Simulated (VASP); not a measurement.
# Hg4Pt (Im-3m) in VASP: single point with r2SCAN

Aim: the single point of Hg4Pt with r2SCAN.

Program: VASP 6.6.1. These are calculated values, not measurements. Logs are shortened: lines on timing, memory, paths and dates and some standing lists are left out, and cuts for length are marked.

## (1) The cell of the first run

The structure is cubic, space group Im-3m (No. 229). Conventional cell: a = 6.285 Å, b = 6.285 Å, c = 6.285 Å, α = 90.00°, β = 90.00°, γ = 90.00°. Within 3.6 Å of Hg (site symmetry -3m) lie 2 Pt at 2.72 Å and 6 Hg at 3.14 Å. Within 3.6 Å of Pt (site symmetry m-3m) lie 8 Hg at 2.72 Å.

## (2) Single point, r2SCAN

POSCAR

```
Hg4Pt
1.0
   -3.1423308049      3.1423308049      3.1423308049
    3.1423308049     -3.1423308049      3.1423308049
    3.1423308049      3.1423308049     -3.1423308049
Hg Pt
4 1
Direct
    0.5000000000      0.5000000000      0.5000000000
    0.5000000000      0.0000000000      0.0000000000
    0.0000000000      0.0000000000      0.5000000000
    0.0000000000      0.5000000000      0.0000000000
    0.0000000000      0.0000000000      0.0000000000
```

INCAR.step1

```
PREC = Accurate ; ENCUT = 630
ISMEAR = 0 ; SIGMA = 0.1
LREAL = F ; LASPH = T
NELM = 120 ; NBANDS = 57
GGA = PE ; ALGO = Normal
EDIFF = 1E-5 ; LWAVE = T
LCHARG = F ; GGA_COMPAT = F
```

INCAR.step2

```
PREC = Accurate ; ENCUT = 630
EDIFF = 1E-6 ; ISMEAR = 0
SIGMA = 0.1 ; LREAL = F
LASPH = T ; NELM = 120
ALGO = Normal ; ISIF = 2
LWAVE = F ; LCHARG = T
METAGGA = R2SCAN ; LMIXTAU = T
LELF = T ; LVHAR = T
NBANDS = 57 ; ISTART = 1
GGA_COMPAT = F
```

KPOINTS

```
Automatic mesh
0
Gamma
  8 8 8
```

Potentials or basis: VASP PAW PBE potentials, release 64 (Hg_sv_GW, Pt_sv_GW).

Started as:

```sh
$ cat potpaw_PBE.64/Hg_sv_GW/POTCAR potpaw_PBE.64/Pt_sv_GW/POTCAR > POTCAR
$ cp INCAR.step1 INCAR
$ mpirun -np 1 vasp_std > vasp.out
$ cp INCAR.step2 INCAR
$ mpirun -np 1 vasp_std > vasp.out
```

OUTCAR:

```text
PREC = Accurate
   ENCUT = 630
   EDIFF = 1E-6
   ISMEAR = 0
   LREAL = F
   LASPH = T
   NELM = 120
   ISIF = 2
   METAGGA = R2SCAN
   ISTART = 1

 ion  position               nearest neighbor table
   1  0.500  0.500  0.500-   5 2.72   5 2.72   4 3.14   2 3.14   2 3.14   4 3.14   3 3.14   3 3.14

   2  0.500  0.000  0.000-   5 2.72   5 2.72   4 3.14   1 3.14   1 3.14   3 3.14   3 3.14   4 3.14

   3  0.000  0.000  0.500-   5 2.72   5 2.72   4 3.14   1 3.14   2 3.14   4 3.14   2 3.14   1 3.14

   4  0.000  0.500  0.000-   5 2.72   5 2.72   3 3.14   1 3.14   2 3.14   3 3.14   1 3.14   2 3.14

   5  0.000  0.000  0.000-   1 2.72   2 2.72   3 2.72   4 2.72   3 2.72   4 2.72   2 2.72   1 2.72

  LATTYP: Found a body centered cubic cell.
 ALAT       =     6.2846616098

  Lattice vectors:

 A1 = (  -3.1423308049,   3.1423308049,   3.1423308049)
 A2 = (   3.1423308049,  -3.1423308049,   3.1423308049)
 A3 = (   3.1423308049,   3.1423308049,  -3.1423308049)

Analysis of symmetry for initial positions (statically):
=====================================================================
 Subroutine PRICEL returns:
 Original cell was already a primitive cell.

 Routine SETGRP: Setting up the symmetry group for a
 body centered cubic supercell.

 Subroutine GETGRP returns: Found 48 space group operations
 (whereof 48 operations were pure point group operations)
 out of a pool of 48 trial point group operations.

The static configuration has the point symmetry O_h .

Analysis of symmetry for dynamics (positions and initial velocities):
=====================================================================
 Subroutine PRICEL returns:
 Original cell was already a primitive cell.

 Routine SETGRP: Setting up the symmetry group for a
 body centered cubic supercell.

 Subroutine GETGRP returns: Found 48 space group operations
 (whereof 48 operations were pure point group operations)
 out of a pool of 48 trial point group operations.

The dynamic configuration has the point symmetry O_h .

 Subroutine INISYM returns: Found 48 space group operations
 (whereof 48 operations are pure point group operations),
 and found     1 'primitive' translations

----------------------------------------------------------------------------------------

                                     Primitive cell

  volume of cell :     124.1126

  direct lattice vectors                    reciprocal lattice vectors
    -3.142330805  3.142330805  3.142330805     0.000000000  0.159117557  0.159117557
     3.142330805 -3.142330805  3.142330805     0.159117557  0.000000000  0.159117557
     3.142330805  3.142330805 -3.142330805     0.159117557  0.159117557  0.000000000

  length of vectors
     5.442676608  5.442676608  5.442676608     0.225026207  0.225026207  0.225026207

  position of ions in fractional coordinates (direct lattice)
     0.500000000  0.500000000  0.500000000
     0.500000000  0.000000000  0.000000000
     0.000000000  0.000000000  0.500000000
     0.000000000  0.500000000  0.000000000
     0.000000000  0.000000000  0.000000000

  ion indices of the primitive-cell ions
   primitive index   ion index
                 1           1
                 2           2
                 3           3
                 4           4
                 5           5

----------------------------------------------------------------------------------------

 KPOINTS: Automatic mesh

Automatic generation of k-mesh.
 Grid dimensions read from file:
 generate k-points for:    8    8    8

 Generating k-lattice:

  Cartesian coordinates                     Fractional coordinates (reciprocal lattice)
     0.000000000  0.019889695  0.019889695     0.125000000  0.000000000  0.000000000
     0.019889695  0.000000000  0.019889695     0.000000000  0.125000000  0.000000000
     0.019889695  0.019889695  0.000000000     0.000000000  0.000000000  0.125000000

  Length of vectors
     0.028128276  0.028128276  0.028128276

  Shift w.r.t. Gamma in fractional coordinates (k-lattice)
     0.000000000  0.000000000  0.000000000

 Subroutine IBZKPT returns following result:
 ===========================================

 Found     29 irreducible k-points:

 Following reciprocal coordinates:
            Coordinates               Weight
  0.000000  0.000000  0.000000      1.000000
  0.125000  0.000000  0.000000     12.000000
  0.250000  0.000000  0.000000     12.000000
  0.375000  0.000000  0.000000     12.000000
  0.500000  0.000000  0.000000      6.000000
  0.125000  0.125000  0.000000     24.000000
[... 16 lines left out ...]
 -0.250000  0.250000  0.250000      6.000000
 -0.375000  0.375000  0.250000     24.000000
 [... further k-points ...]
   k-points           NKPTS =     29   k-points in BZ     NKDIM =     29   number of bands    NBANDS=     57
   number of dos      NEDOS =    301   number of ions     NIONS =      5
   total plane-waves  NPLWV = 110592
   dimension x,y,z NGX =    48 NGY =   48 NGZ =   48
   dimension x,y,z NGXF=    96 NGYF=   96 NGZF=   96
   ions per type =               4   1
   NGX,Y,Z   is equivalent  to a cutoff of  14.66, 14.66, 14.66 a.u.
   NGXF,Y,Z  is equivalent  to a cutoff of  29.32, 29.32, 29.32 a.u.
 SYSTEM =  unknown system
   PREC   = accura    normal or accurate (medium, high low for compatibility)
   ISTART =      1    job   : 0-new  1-cont  2-samecut
   ICHARG =      0    charge: 1-file 2-atom 10-const
   ISPIN  =      1    spin polarized calculation?
   LNONCOLLINEAR =      F non collinear calculations
   LSORBIT =      F    spin-orbit coupling
   LASPH  =      T    aspherical Exc in radial PAW
   ENCUT  =  630.0 eV  46.30 Ry    6.80 a.u.  11.14 11.14 11.14*2*pi/ulx,y,z
   NELM   =    120;   NELMIN=  2; NELMDL=  0     # of ELM steps
   EDIFF  = 0.1E-05   stopping-criterion for ELM
   LREAL  =      F    real-space projection
   EDIFFG = 0.1E-04   stopping-criterion for IOM
   NSW    =      0    number of steps for IOM
   IBRION =     -1    ionic relax: 0-MD 1-quasi-New 2-CG
   NFREE  =      0    steps in history (QN), initial steepest desc. (CG)
   ISIF   =      2    stress and relaxation
   ISYM   =      2    0-nonsym 1-usesym 2-fastsym
   POTIM  = 0.5000    time-step for ionic-motion
   TEBEG  =    0.0;   TEEND  =   0.0 temperature during run
   PSTRESS=    0.0 pullay stress
   NELECT =      98.0000    total number of electrons
   NUPDOWN=      -1.0000    fix difference up-down
   EMIN   =  10.00;   EMAX   =-10.00  energy-range for DOS
   EFERMI =   0.00;   METHOD = LEGACY
   ISMEAR =     0;   SIGMA  =   0.10  broadening in eV -4-tet -1-fermi 0-gaus
   EFERMI_NEDOS =   21; number of points for ismear=-14 and -15
   IALGO  =     38    algorithm
   IMIX   =      4    mixing-type and parameters
     AMIX     =   0.40;   BMIX     =  1.00
     AMIX_MAG =   1.60;   BMIX_MAG =  1.00
  volume/ion in A,a.u.               =      24.82       167.51
  Fermi-wavevector in a.u.,A,eV,Ry     =   1.513137  2.859415 31.151681  2.289584
  Thomas-Fermi vector in A             =   2.622968
   LORBIT       =      0    0 simple, 1 ext, 2 COOP (PROOUT), +10 PAW based schemes
   METAGGA = R2SCAN    functional components
   LHFCALC =     F    Hartree Fock is set to
   AEXX    =    0.0000 exact exchange contribution
   IVDW    =     0    specifies the selected vdW correction
   LEPSILON=     F    determine dielectric tensor
   LRPA    =     F    only Hartree local field effects (RPA)
 non-spin polarized calculation
 Gauss-broadening in eV      SIGMA  =   0.10
  energy-cutoff  :      630.00
  volume of cell :      124.11
 maximum number of plane-waves:      4508
 NGX is ok and might be reduce to    48
   NGX = 23   NGY = 23   NGZ = 23

 number of electron      97.9999978 magnetization

 Free energy of the ion-electron system (eV)
  ---------------------------------------------------
  ext. energy  EPLUGINS =         0.00000000
  ---------------------------------------------------
  free energy    TOTEN  =      -249.29474116 eV

  energy without entropy =     -249.28915402  energy(sigma->0) =     -249.29194759

 E-fermi :   5.5613     XC(G=0): -11.5359

 val. band max:        5.4751098775   @ k =   0.0000   0.0000   0.0000
 cond. band min:       5.5861537901   @ k =   0.1250   0.0000   0.0000
 fundamental gap:      0.1110439126
 Fermi energy:         5.5613053131

 k-point     1 :       0.0000    0.0000    0.0000
  band No.  band energies     occupation
      1    -112.1899      2.00000
      2    -112.1885      2.00000
      3    -112.1885      2.00000
      4    -112.1885      2.00000
      5     -95.2528      2.00000
      6     -59.9407      2.00000
[... 49 lines left out ...]
     56       9.8134      0.00000
     57      12.3736      0.00000

 k-point     2 :       0.1250    0.0000    0.0000
  band No.  band energies     occupation
      1    -112.1898      2.00000
      2    -112.1885      2.00000
      3    -112.1885      2.00000
      4    -112.1885      2.00000
      5     -95.2528      2.00000
      6     -59.9403      2.00000
[... 49 lines left out ...]
     56      10.3630      0.00000
     57      12.5681      0.00000

 k-point     3 :       0.2500    0.0000    0.0000
  band No.  band energies     occupation
      1    -112.1897      2.00000
      2    -112.1887      2.00000
      3    -112.1885      2.00000
      4    -112.1885      2.00000
      5     -95.2529      2.00000
      6     -59.9395      2.00000
[... 1194 lines left out ...]
      1    -112.1895      2.00000
      2    -112.1888      2.00000
      3    -112.1888      2.00000
      4    -112.1881      2.00000
      5     -95.2530      2.00000
      6     -59.9418      2.00000
[... 49 lines left out ...]
     56      12.2918      0.00000
     57      12.2918      0.00000

 k-point    24 :      -0.3750    0.3750    0.2500
  band No.  band energies     occupation
      1    -112.1894      2.00000
      2    -112.1890      2.00000
      3    -112.1889      2.00000
      4    -112.1880      2.00000
      5     -95.2529      2.00000
      6     -59.9417      2.00000
[... 49 lines left out ...]
     56      13.4485      0.00000
     57      13.6778      0.00000

 [... further k-points ...]

------------------------ aborting loop because EDIFF is reached ----------------------------------------

  FORCE on cell =-STRESS in cart. coord.  units (eV):
  Direction    XX          YY          ZZ          XY          YZ          ZX
  --------------------------------------------------------------------------------------
  -------------------------------------------------------------------------------------
  Total       -0.1841275     -0.1841275     -0.1841275      0.0000000      0.0000000      0.0000000
  in kB       -2.3769143     -2.3769143     -2.3769143      0.0000000      0.0000000      0.0000000
  external PRESSURE =      -2.3769143 kB  Pullay stress =       0.0000000 kB

 VOLUME and BASIS-vectors are now :
 -----------------------------------------------------------------------------
  energy-cutoff  :      630.00
  volume of cell :      124.11
      direct lattice vectors                 reciprocal lattice vectors
    -3.142330805  3.142330805  3.142330805     0.000000000  0.159117557  0.159117557
     3.142330805 -3.142330805  3.142330805     0.159117557  0.000000000  0.159117557
     3.142330805  3.142330805 -3.142330805     0.159117557  0.159117557  0.000000000

 POSITION                                       TOTAL-FORCE (eV/Angst)
 -----------------------------------------------------------------------------------
      1.57117      1.57117      1.57117        -0.000000      0.000000      0.000000
     -1.57117      1.57117      1.57117        -0.000000      0.000000      0.000000
      1.57117      1.57117     -1.57117        -0.000000     -0.000000     -0.000000
      1.57117     -1.57117      1.57117         0.000000      0.000000     -0.000000
      0.00000      0.00000      0.00000         0.000000      0.000000      0.000000
 -----------------------------------------------------------------------------------
    total drift:                                0.000000      0.000000     -0.000000

  FREE ENERGIE OF THE ION-ELECTRON SYSTEM (eV)
  ---------------------------------------------------
  free  energy   TOTEN  =      -249.2947411561 eV

  energy  without entropy=     -249.2891540166  energy(sigma->0) =     -249.29194759
```

Wall time 16 min (1 thread of AMD EPYC 9R45 (Zen 5), shared host); peak memory 0.49 GiB.

What came out:

```
Free energy            : -249.2947 eV
Pressure               : -0.2 GPa
Band gap on the k mesh : zero (bands 49 and 50 overlap by 0.66 eV)
```

Caveat: the PAW data sets were made with another functional, which shifts forces and pressure a little; spin-orbit coupling is left out, which moves the levels of the heavy elements.

The gap in the log of VASP goes by the Fermi energy; the results here count the filled bands.